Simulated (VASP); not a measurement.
# LaSi2Pt2 (P4/nmm) in VASP: notebook

The runs below take LaSi2Pt2 through single point, with PBEsol.

All numbers are computed with VASP 6.6.1; they aren't measurements. Logs are shortened: lines on timing, memory, paths and dates and some standing lists are left out, and cuts for length are marked.

**1. The cell of the first run**

The structure is tetragonal, space group P4/nmm (No. 129). The conventional cell has a = 4.342 Å, b = 4.342 Å, c = 9.950 Å, α = 90.00°, β = 90.00°, γ = 90.00°. La (site symmetry 4mm) has 9 Si at 3.26 to 3.82 Å and 9 Pt at 3.31 to 3.63 Å and 4 La at 4.34 Å within 4.4 Å. Within 3.3 Å of Si (site symmetry -4m2) lie 4 Pt at 2.48 Å and 4 Si at 3.07 Å and 4 La at 3.26 Å. Si (site symmetry 4mm) has 5 Pt at 2.50 to 2.52 Å and 4 La at 3.32 Å within 3.4 Å. Pt (site symmetry -4m2) has 4 Si at 2.52 Å and 4 Pt at 3.07 Å and 4 La at 3.35 Å within 3.4 Å. Within 3.4 Å of Pt (site symmetry 4mm) lie 5 Si at 2.48 to 2.50 Å and 4 La at 3.31 Å.

**2. Single point, PBEsol**

File INCAR:

```
PREC     = Accurate       # precision mode
ENCUT    = 520            # plane-wave cutoff, eV
EDIFF    = 1E-6           # SCF threshold, eV
ISMEAR   = -1             # smearing method
SIGMA    = 0.1            # smearing width, eV
LREAL    = False          # projectors in reciprocal space
LASPH    = True           # aspherical terms in the spheres
NELM     = 80             # most SCF steps
ALGO     = Normal         # electronic algorithm
ISIF     = 2              # what is computed and relaxed
LWAVE    = False          # write WAVECAR
LCHARG   = False          # write CHGCAR
GGA      = PS             # functional
NBANDS   = 50             # bands
```

File KPOINTS:

```
regular mesh
0
Gamma
  6 6 3
```

File POSCAR:

```
LaSi2Pt2
1.0
    4.3415278949      0.0000000000      0.0000000000
    0.0000000000      4.3415278949      0.0000000000
    0.0000000000      0.0000000000      9.9503136162
La Si Pt
2 4 4
Direct
    0.0000000000      0.5000000000      0.2560500000
    0.5000000000      0.0000000000      0.7439500000
    0.0000000000      0.0000000000      0.5000000000
    0.5000000000      0.5000000000      0.5000000000
    0.0000000000      0.5000000000      0.8718400000
    0.5000000000      0.0000000000      0.1281600000
    0.0000000000      0.0000000000      0.0000000000
    0.5000000000      0.5000000000      0.0000000000
    0.0000000000      0.5000000000      0.6204600000
    0.5000000000      0.0000000000      0.3795400000
```

Potentials or basis: VASP PAW PBE potentials, release 64 (La, Si, Pt).

Command:

```sh
> cat potpaw_PBE.64/La/POTCAR potpaw_PBE.64/Si/POTCAR potpaw_PBE.64/Pt/POTCAR > POTCAR
> mpirun -np 1 vasp_std > vasp.out
```

OUTCAR:

```text
PREC = Accurate
   ENCUT = 520
   EDIFF = 1E-6
   ISMEAR = -1
   LREAL = False
   LASPH = True
   NELM = 80
   ISIF = 2
   GGA = PS

 ion  position               nearest neighbor table
   1  0.000  0.500  0.256-   3 3.26   4 3.26   3 3.26   4 3.26  10 3.31  10 3.31  10 3.31  10 3.31
                             6 3.32   6 3.32   6 3.32   6 3.32   8 3.35   8 3.35   7 3.35   7 3.35
   2  0.500  0.000  0.744-   3 3.26   4 3.26   4 3.26   3 3.26   9 3.31   9 3.31   9 3.31   9 3.31
                             5 3.32   5 3.32   5 3.32   5 3.32   7 3.35   8 3.35   7 3.35   8 3.35
   3  0.000  0.000  0.500-   9 2.48  10 2.48   9 2.48  10 2.48   4 3.07   4 3.07   4 3.07   4 3.07
                             2 3.26   1 3.26   2 3.26   1 3.26
   4  0.500  0.500  0.500-   9 2.48  10 2.48  10 2.48   9 2.48   3 3.07   3 3.07   3 3.07   3 3.07
                             1 3.26   2 3.26   2 3.26   1 3.26
   5  0.000  0.500  0.872-   9 2.50   8 2.52   7 2.52   7 2.52   8 2.52   2 3.32   2 3.32   2 3.32
                             2 3.32
   6  0.500  0.000  0.128-  10 2.50   8 2.52   7 2.52   8 2.52   7 2.52   1 3.32   1 3.32   1 3.32
                             1 3.32
   7  0.000  0.000  0.000-   5 2.52   6 2.52   5 2.52   6 2.52   8 3.07   8 3.07   8 3.07   8 3.07
                             2 3.35   1 3.35   2 3.35   1 3.35
   8  0.500  0.500  0.000-   5 2.52   6 2.52   6 2.52   5 2.52   7 3.07   7 3.07   7 3.07   7 3.07
                             1 3.35   2 3.35   2 3.35   1 3.35
   9  0.000  0.500  0.620-   3 2.48   4 2.48   3 2.48   4 2.48   5 2.50   2 3.31   2 3.31   2 3.31
                             2 3.31
  10  0.500  0.000  0.380-   3 2.48   4 2.48   4 2.48   3 2.48   6 2.50   1 3.31   1 3.31   1 3.31
                             1 3.31

  LATTYP: Found a simple tetragonal cell.
 ALAT       =     4.3415278949
 C/A-ratio  =     2.2918921304

  Lattice vectors:

 A1 = (   4.3415278949,   0.0000000000,   0.0000000000)
 A2 = (   0.0000000000,   4.3415278949,   0.0000000000)
 A3 = (   0.0000000000,   0.0000000000,   9.9503136162)

Analysis of symmetry for initial positions (statically):
=====================================================================
 Subroutine PRICEL returns:
 Original cell was already a primitive cell.

 Routine SETGRP: Setting up the symmetry group for a
 simple tetragonal supercell.

 Subroutine GETGRP returns: Found 16 space group operations
 (whereof  8 operations were pure point group operations)
 out of a pool of 16 trial point group operations.

The static configuration has the point symmetry D_2d.
 The point group associated with its full space group is D_4h.

Analysis of symmetry for dynamics (positions and initial velocities):
=====================================================================
 Subroutine PRICEL returns:
 Original cell was already a primitive cell.

 Routine SETGRP: Setting up the symmetry group for a
 simple tetragonal supercell.

[... 131 lines left out ...]
   ISMEAR =    -1;   SIGMA  =   0.10  broadening in eV -4-tet -1-fermi 0-gaus
   EFERMI_NEDOS =   21; number of points for ismear=-14 and -15
   IALGO  =     38    algorithm
   IMIX   =      4    mixing-type and parameters
     AMIX     =   0.40;   BMIX     =  1.00
     AMIX_MAG =   1.60;   BMIX_MAG =  1.00
  volume/ion in A,a.u.               =      18.76       126.57
  Fermi-wavevector in a.u.,A,eV,Ry     =   1.221985  2.309216 20.316848  1.493246
  Thomas-Fermi vector in A             =   2.357147
   LORBIT       =      0    0 simple, 1 ext, 2 COOP (PROOUT), +10 PAW based schemes
   GGA     = PS    functional components
   LHFCALC =     F    Hartree Fock is set to
   AEXX    =    0.0000 exact exchange contribution
   IVDW    =     0    specifies the selected vdW correction
   LEPSILON=     F    determine dielectric tensor
   LRPA    =     F    only Hartree local field effects (RPA)
 non-spin polarized calculation
  energy-cutoff  :      520.00
  volume of cell :      187.55
 maximum number of plane-waves:      5080
   NGX = 17   NGY = 17   NGZ = 37

 number of electron      77.9999996 magnetization

 Free energy of the ion-electron system (eV)
  ---------------------------------------------------
  ext. energy  EPLUGINS =         0.00000000
  ---------------------------------------------------
  free energy    TOTEN  =       -73.12492972 eV

  energy without entropy =      -72.94625357  energy(sigma->0) =      -73.03559164

 E-fermi :   9.5856     XC(G=0): -11.5271

 val. band max:        9.5623834926   @ k =   0.3333   0.1667   0.0000
 cond. band min:       9.5918287096   @ k =   0.5000   0.1667   0.3333
 fundamental gap:      0.0294452170
 Fermi energy:         9.5856433785

 k-point     1 :       0.0000    0.0000    0.0000
  band No.  band energies     occupation
      1     -22.6833      2.00000
      2     -22.6810      2.00000
      3      -6.7511      2.00000
      4      -6.5957      2.00000
      5      -6.3641      2.00000
      6      -6.3641      2.00000
[... 1049 lines left out ...]
     49      12.1354      0.00000
     50      12.1426      0.00000

------------------------ aborting loop because EDIFF is reached ----------------------------------------

  FORCE on cell =-STRESS in cart. coord.  units (eV):
  Direction    XX          YY          ZZ          XY          YZ          ZX
  --------------------------------------------------------------------------------------
  -------------------------------------------------------------------------------------
  Total       -7.8682288     -7.8682288     -7.8729267      0.0000000      0.0000000      0.0000000
  in kB      -67.2149067    -67.2149067    -67.2550392      0.0000000      0.0000000      0.0000000
  external PRESSURE =     -67.2282842 kB  Pullay stress =       0.0000000 kB

 VOLUME and BASIS-vectors are now :
 -----------------------------------------------------------------------------
  energy-cutoff  :      520.00
  volume of cell :      187.55
      direct lattice vectors                 reciprocal lattice vectors
     4.341527895  0.000000000  0.000000000     0.230333658  0.000000000  0.000000000
     0.000000000  4.341527895  0.000000000     0.000000000  0.230333658  0.000000000
     0.000000000  0.000000000  9.950313616     0.000000000  0.000000000  0.100499345

 POSITION                                       TOTAL-FORCE (eV/Angst)
 -----------------------------------------------------------------------------------
      0.00000      2.17076      2.54778        -0.000000      0.000000     -0.077412
      2.17076      0.00000      7.40254         0.000000      0.000000      0.077412
      0.00000      0.00000      4.97516         0.000000     -0.000000      0.000000
      2.17076      2.17076      4.97516        -0.000000      0.000000      0.000000
      0.00000      2.17076      8.67508        -0.000000      0.000000      0.018679
      2.17076      0.00000      1.27523        -0.000000      0.000000     -0.018679
      0.00000      0.00000      0.00000        -0.000000      0.000000      0.000000
      2.17076      2.17076      0.00000        -0.000000     -0.000000      0.000000
      0.00000      2.17076      6.17377         0.000000      0.000000     -0.125629
      2.17076      0.00000      3.77654        -0.000000      0.000000      0.125629
 -----------------------------------------------------------------------------------
    total drift:                                0.000000     -0.000000     -0.000000

  FREE ENERGIE OF THE ION-ELECTRON SYSTEM (eV)
  ---------------------------------------------------
  free  energy   TOTEN  =       -73.1249297166 eV

  energy  without entropy=      -72.9462535655  energy(sigma->0) =      -73.03559164
```

stdout:

```text
POSCAR found type information on POSCAR LaSiPt
 POSCAR found :  3 types and      10 ions
 scaLAPACK will be used
 -----------------------------------------------------------------------------
|                                                                             |
|                                                                             |
|     You enforced a specific xc type in the INCAR file but a different       |
|     I HOPE YOU KNOW WHAT YOU ARE DOING!                                     |
|                                                                             |
 -----------------------------------------------------------------------------

 LDA part: xc-table for (Slater+PW92), standard interpolation
 POSCAR, INCAR and KPOINTS ok, starting setup
 FFT: planning ... GRIDC
 FFT: planning ... GRID_SOFT
 FFT: planning ... GRID
 WAVECAR not read
 entering main loop
```

It took 3.2 min on 1 thread of Intel Xeon Platinum 8488C (Sapphire Rapids), shared host; peak memory 0.37 GiB.

Results:

- Free energy: -73.1249 eV
- Pressure: -6.7 GPa
- Largest force: 0.126 eV/Å
- Band gap on the k mesh: zero (bands 39 and 40 overlap by 2.06 eV)

Forces in eV/Å, atoms in the order of the input:
```
La   0.000  0.000 -0.077
La   0.000  0.000  0.077
Si   0.000  0.000  0.000
Si   0.000  0.000  0.000
Si   0.000  0.000  0.019
Si   0.000  0.000 -0.019
Pt   0.000  0.000  0.000
Pt   0.000  0.000  0.000
Pt   0.000  0.000 -0.126
Pt   0.000  0.000  0.126
```

Caveat: the cell stands under tension; the PAW data sets were made with another functional, which shifts forces and pressure a little; spin-orbit coupling is left out, which moves the levels of the heavy elements.

**3. Single point, PBEsol**

This run uses another cell than the first one, of 19.21 Å³/atom.

File INCAR:

```
SYSTEM = LaSi2Pt2
PREC     = Accurate       ! precision mode
ENCUT    = 520            ! plane-wave cutoff, eV
EDIFF    = 1E-6           ! SCF threshold, eV
ISMEAR   = -1             ! smearing method
SIGMA    = 0.1            ! smearing width, eV
LREAL    = .False.        ! projectors in reciprocal space
LASPH    = .True.         ! aspherical terms in the spheres
NELM     = 80             ! most SCF steps
ALGO     = Normal         ! electronic algorithm
ISIF     = 2              ! what is computed and relaxed
LWAVE    = .False.        ! write WAVECAR
LCHARG   = .False.        ! write CHGCAR
GGA      = PS             ! functional
NBANDS   = 50             ! bands
```

File KPOINTS:

```
Automatic mesh
0
Gamma
  6 6 3
  0 0 0
```

Changes to POSCAR since step 2:

```diff
@@ -2,5 +2,5 @@
 1.0
-    4.3415278949      0.0000000000      0.0000000000
-    0.0000000000      4.3415278949      0.0000000000
-    0.0000000000      0.0000000000      9.9503136162
+    4.3765417287      0.0000000000      0.0000000000
+    0.0000000000      4.3765417287      0.0000000000
+    0.0000000000      0.0000000000     10.0305615463
 La Si Pt
```

Potentials or basis: VASP PAW PBE potentials, release 64 (La, Si, Pt).

Command:

```sh
> cat potpaw_PBE.64/La/POTCAR potpaw_PBE.64/Si/POTCAR potpaw_PBE.64/Pt/POTCAR > POTCAR
> mpirun -np 1 vasp_std > vasp.out
```

Run time: 4.1 min. Hardware: 1 thread of Intel Xeon Platinum 8488C (Sapphire Rapids), shared host; peak memory 0.42 GiB.

The run converged. Its results:

- Free energy: -72.8912 eV
- Pressure: -9.7 GPa
- Largest force: 0.215 eV/Å
- Band gap on the k mesh: zero (bands 39 and 40 overlap by 1.93 eV)

Forces on the atoms (eV/Å):
```
La   0.000  0.000 -0.085
La   0.000  0.000  0.085
Si   0.000  0.000  0.000
Si   0.000  0.000  0.000
Si   0.000  0.000  0.127
Si   0.000  0.000 -0.127
Pt   0.000  0.000  0.000
Pt   0.000  0.000  0.000
Pt   0.000  0.000 -0.215
Pt   0.000  0.000  0.215
```

Levels at points of the mesh, in eV from the Fermi level:
```
           k point  band 34  band 35  band 36  band 37  band 38  band 39  band 40  band 41  band 42  band 43
(0.00, 0.00, 0.00)    -1.20    -1.03    -0.88    -0.88     0.38     0.41     0.84     1.51     1.51     1.80
(0.50, 0.00, 0.00)    -3.00    -0.93    -0.93    -0.52    -0.52     0.03     0.03     1.50     1.50     1.78
(0.50, 0.50, 0.00)    -2.63    -2.01    -2.01    -1.83    -1.83    -0.98    -0.98    -0.58    -0.58     2.28
```

Caveat: the cell stands under tension; the PAW data sets were made with another functional, which shifts forces and pressure a little; spin-orbit coupling is left out, which moves the levels of the heavy elements.

**4. Single point, PBEsol**

This run uses another cell than the first one, of 19.67 Å³/atom.

File INCAR:

```
ALGO     = Normal         # electronic algorithm
EDIFF    = 1E-6           # SCF threshold, eV
ENCUT    = 520            # plane-wave cutoff, eV
GGA      = PS             # functional
ISIF     = 2              # what is computed and relaxed
ISMEAR   = -1             # smearing method
LASPH    = True           # aspherical terms in the spheres
LCHARG   = True           # write CHGCAR
LELF     = True           # ELF
LREAL    = False          # projectors in reciprocal space
LVHAR    = True         
LWAVE    = False          # write WAVECAR
NBANDS   = 50             # bands
NELM     = 60             # most SCF steps
PREC     = Accurate       # precision mode
SIGMA    = 0.1            # smearing width, eV
```

File KPOINTS:

```
k-points
0
Gamma
  6 6 3
```

Changes to POSCAR since step 3:

```diff
@@ -2,5 +2,5 @@
 1.0
-    4.3765417287      0.0000000000      0.0000000000
-    0.0000000000      4.3765417287      0.0000000000
-    0.0000000000      0.0000000000     10.0305615463
+    4.4110041061      0.0000000000      0.0000000000
+    0.0000000000      4.4110041061      0.0000000000
+    0.0000000000      0.0000000000     10.1095455979
 La Si Pt
```

Command:

```sh
> cat potpaw_PBE.64/La/POTCAR potpaw_PBE.64/Si/POTCAR potpaw_PBE.64/Pt/POTCAR > POTCAR
> mpirun -np 1 vasp_std > vasp.out
```

Wall time 4.4 min (1 thread of Intel Xeon Platinum 8488C (Sapphire Rapids), shared host); peak memory 0.43 GiB.

It converged, with:

```yaml
Free_energy: -72.5795 eV
Pressure: -12.2 GPa
Largest_force: 0.288 eV/Å
Band_gap_on_the_k_mesh: zero (bands 39 and 40 overlap by 1.81 eV)
```

Forces in eV/Å, atoms in the order of the input:
```
La   0.000  0.000 -0.091
La   0.000  0.000  0.091
Si   0.000  0.000  0.000
Si   0.000  0.000  0.000
Si   0.000  0.000  0.225
Si   0.000  0.000 -0.225
Pt   0.000  0.000  0.000
Pt   0.000  0.000  0.000
Pt   0.000  0.000 -0.288
Pt   0.000  0.000  0.288
```

Levels at points of the mesh, in eV from the Fermi level:
| k point | band 36 | band 37 | band 38 | band 39 | band 40 | band 41 |
| --- | --- | --- | --- | --- | --- | --- |
| (0.00, 0.00, 0.00) | -0.88 | -0.88 | 0.27 | 0.42 | 0.82 | 1.47 |
| (0.50, 0.00, 0.00) | -0.92 | -0.50 | -0.50 | 0.03 | 0.03 | 1.45 |
| (0.50, 0.50, 0.00) | -1.96 | -1.79 | -1.79 | -0.97 | -0.97 | -0.59 |

Caveat: the cell stands under tension; the PAW data sets were made with another functional, which shifts forces and pressure a little; spin-orbit coupling is left out, which moves the levels of the heavy elements.

[end of part 1 of 2]

The gap in the log of VASP goes by the Fermi energy; the results here count the filled bands.